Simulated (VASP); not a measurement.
# BaMn2P2: how cutoff and mesh change the moments, part 2 of 2

How far do the magnetic moments of BaMn2P2 depend on cutoff and mesh? The starting structure is a measured crystal structure from the Crystallography Open Database. The reference starts from antiferromagnetic moments, in one pattern that fits into this cell.

VASP 6.6.1.

Results so far: reference 3.37 μB on Mn; a 5×5×5 mesh 3.37 μB on Mn.

## Step 4: Run with a 14×14×14 mesh

Level of this step: PBEsol, spin-polarised from an antiferromagnetic start; plane waves and PAW (Ba_sv, Mn_pv, P) (VASP).

Against step 2 the input has a 14×14×14 mesh.

INCAR

```
SYSTEM = BaMn2P2
PREC = Accurate
ENCUT = 400
EDIFF = 1E-06
NELM = 150
ISMEAR = 1
SIGMA = 0.1
LREAL = .FALSE.
ALGO = Normal
GGA = PS
NBANDS = 31
ISPIN = 2
MAGMOM = 0 4 -4 0 0
LMAXMIX = 4
LORBIT = 11
LWAVE = .FALSE.
LCHARG = .FALSE.
KPAR = 4
```

POSCAR

```
BaMn2P2
1.0
   -2.0185000000      2.0185000000      6.5305000000
    2.0185000000     -2.0185000000      6.5305000000
    2.0185000000      2.0185000000     -6.5305000000
Ba Mn P
1 2 2
Direct
    0.0000000000      0.0000000000      0.0000000000
    0.2500000000      0.7500000000      0.5000000000
    0.7500000000      0.2500000000      0.5000000000
    0.6430000000      0.6430000000      0.0000000000
    0.3570000000      0.3570000000      0.0000000000
```

KPOINTS

```
Automatic mesh
0
Gamma
14 14 14
0 0 0
```

The projector-augmented-wave data sets are Ba_sv, Mn_pv and P (PBE family, release 64).

Launch:

```console
$ mpirun -np 4 vasp_std
```

Output:

```text
[... set-up lines as in an earlier step ...]
 entering main loop
       N       E                     dE             d eps       ncg     rms          rms(c)
DAV:   1     0.388821309030E+03    0.38882E+03   -0.21171E+04 33360   0.125E+03
DAV:   2    -0.113065460357E+02   -0.40013E+03   -0.38222E+03 33033   0.366E+02
DAV:   3    -0.402233909341E+02   -0.28917E+02   -0.27923E+02 39301   0.102E+02
DAV:   4    -0.411405095734E+02   -0.91712E+00   -0.90974E+00 40403   0.164E+01
[...]
DAV:  14    -0.365639167829E+02   -0.30377E-04   -0.17809E-04 36427   0.808E-02    0.659E-02
DAV:  15    -0.365639209175E+02   -0.41347E-05   -0.39241E-05 39550   0.456E-02    0.227E-02
DAV:  16    -0.365639218871E+02   -0.96954E-06   -0.89080E-06 35839   0.152E-02
   1 F= -.36563922E+02 E0= -.36564237E+02  d E =0.946263E-03  mag=    -0.0000
```

It took 6 min on 4 MPI ranks of Intel Xeon 6975P-C (Granite Rapids), shared host; peak memory 4.2 GiB.

OUTCAR, selected parts (step 4):

```text
  Total       -4.9297701     -4.9297701     -4.5806145      0.0000000      0.0000000      0.0000000
  in kB      -74.2118597    -74.2118597    -68.9557358      0.0000000      0.0000000      0.0000000
  external PRESSURE =     -72.4598184 kB  Pullay stress =       0.0000000 kB

 POSITION                                       TOTAL-FORCE (eV/Angst)
 -----------------------------------------------------------------------------------
      0.00000      0.00000      0.00000         0.000000      0.000000     -0.000000
      2.01850     -0.00000      3.26525         0.000000      0.000000     -0.000000
     -0.00000      2.01850      3.26525         0.000000      0.000000     -0.000000
      0.00000      0.00000      8.39822        -0.000000     -0.000000      0.990998
      0.00000      0.00000      4.66278        -0.000000     -0.000000     -0.990998
 -----------------------------------------------------------------------------------
    total drift:                                0.000000     -0.000000      0.000000

  FREE ENERGIE OF THE ION-ELECTRON SYSTEM (eV)
  ---------------------------------------------------
  free  energy   TOTEN  =       -36.5639218871 eV

  energy  without entropy=      -36.5648681504  energy(sigma->0) =      -36.56423731

 magnetization (x)
# of ion       s       p       d       tot
------------------------------------------
    1        0.000   0.000   0.000   0.000
    2        0.038   0.051   3.280   3.369
    3       -0.038  -0.051  -3.280  -3.369
    4        0.000   0.000   0.000   0.000
    5        0.000   0.000   0.000   0.000
--------------------------------------------------
tot          0.000   0.000   0.000   0.000

[... 1 part as in an earlier step ...]

[... 2 further parts left out ...]
[key lines of the parts left out:]
E-fermi :   5.4478
```

A 14×14×14 mesh: the moments inside the Mn spheres have a mean size of 3.37 μB, and the cell carries 0.00 μB, with a gap of 0.05 eV on the mesh.

## Step 5: Run with a cutoff of 550 eV

Against step 2 the input has ENCUT = 550.

INCAR, as its differences from that of step 4:

```diff
@@ -2,3 +2,3 @@
 PREC = Accurate
-ENCUT = 400
+ENCUT = 550
 EDIFF = 1E-06
```

POSCAR is that of step 4.

KPOINTS

```
Automatic mesh
0
Gamma
10 10 10
0 0 0
```

Launch:

```console
$ mpirun -np 4 vasp_std
```

Output:

```text
[... set-up lines as in an earlier step ...]
 entering main loop
       N       E                     dE             d eps       ncg     rms          rms(c)
DAV:   1     0.459622762737E+03    0.45962E+03   -0.24811E+04 13008   0.158E+03
DAV:   2    -0.533283648372E+01   -0.46496E+03   -0.44531E+03 13665   0.421E+02
DAV:   3    -0.399964390774E+02   -0.34664E+02   -0.33410E+02 16345   0.117E+02
DAV:   4    -0.411363411351E+02   -0.11399E+01   -0.11306E+01 17107   0.188E+01
[...]
DAV:  14    -0.365639985968E+02   -0.29130E-04   -0.18148E-04 15238   0.814E-02    0.656E-02
DAV:  15    -0.365640029424E+02   -0.43456E-05   -0.41142E-05 16630   0.473E-02    0.227E-02
DAV:  16    -0.365640038232E+02   -0.88081E-06   -0.86358E-06 14824   0.164E-02
   1 F= -.36564004E+02 E0= -.36564295E+02  d E =0.874488E-03  mag=    -0.0000
```

The job ended after 4.3 min (4 MPI ranks; peak memory 3.8 GiB).

From OUTCAR (step 5):

```text
  Total       -4.6982969     -4.6982969     -4.3496649      0.0000000     -0.0000000      0.0000000
  in kB      -70.7273047    -70.7273047    -65.4790626      0.0000000     -0.0000000      0.0000000
  external PRESSURE =     -68.9778907 kB  Pullay stress =       0.0000000 kB

 POSITION                                       TOTAL-FORCE (eV/Angst)
 -----------------------------------------------------------------------------------
      0.00000      0.00000      0.00000        -0.000000     -0.000000     -0.000000
      2.01850     -0.00000      3.26525        -0.000000     -0.000000     -0.000000
     -0.00000      2.01850      3.26525        -0.000000     -0.000000      0.000000
      0.00000      0.00000      8.39822         0.000000      0.000000      0.991364
      0.00000      0.00000      4.66278        -0.000000     -0.000000     -0.991364
 -----------------------------------------------------------------------------------
    total drift:                               -0.000000     -0.000000      0.000000

  FREE ENERGIE OF THE ION-ELECTRON SYSTEM (eV)
  ---------------------------------------------------
  free  energy   TOTEN  =       -36.5640038232 eV

  energy  without entropy=      -36.5648783108  energy(sigma->0) =      -36.56429532

[... 2 parts as in an earlier step ...]

[... 2 further parts left out ...]
[key lines of the parts left out:]
E-fermi :   5.4283
```

A cutoff of 550 eV: the moments inside the Mn spheres have a mean size of 3.37 μB, and the cell carries 0.00 μB, with a gap of 0.05 eV on the mesh.

## Step 6: Comparison

```tsv
run	mean size of the moment on Mn (μB)	cell (μB)	gap on the mesh (eV)	core minutes
reference	3.37	0.0	0.05	10.3
a 5×5×5 mesh	3.37	0.0	0.05	2.73
a 14×14×14 mesh	3.37	0.0	0.05	23.8
a cutoff of 550 eV	3.37	0.0	0.05	17.1
```

Core minutes are wall time times ranks of the run shown, on a shared host.

## Step 7: Results

```
mean size of the moment on Mn, reference          : 3.37 μB
mean size of the moment on Mn, a 5×5×5 mesh       : 3.37 μB
mean size of the moment on Mn, a 14×14×14 mesh    : 3.37 μB
mean size of the moment on Mn, a cutoff of 550 eV : 3.37 μB
```

In words: The Mn moment is 3.37 μB in the reference and no setting moves it by more than 0.005 μB. On finer settings it changes by +0.000 μB with a 14×14×14 mesh and +0.000 μB with a cutoff of 550 eV. The functional and the magnetic order aren't tested here. Further runs on this material are not shown.

[Lines on the potential files, build, host, timing and source positions are cut from VASP's logs without a mark.]

[Logs are printed without paths, hosts, clocks, repeated set-up lines and the standing remarks that a program may print on its own settings, such as how far it seeks lower states.]

[Hosts, paths, dates, database ids (printed as entryN), source tags and the programs' standing remarks are cut or masked in the printed files.]
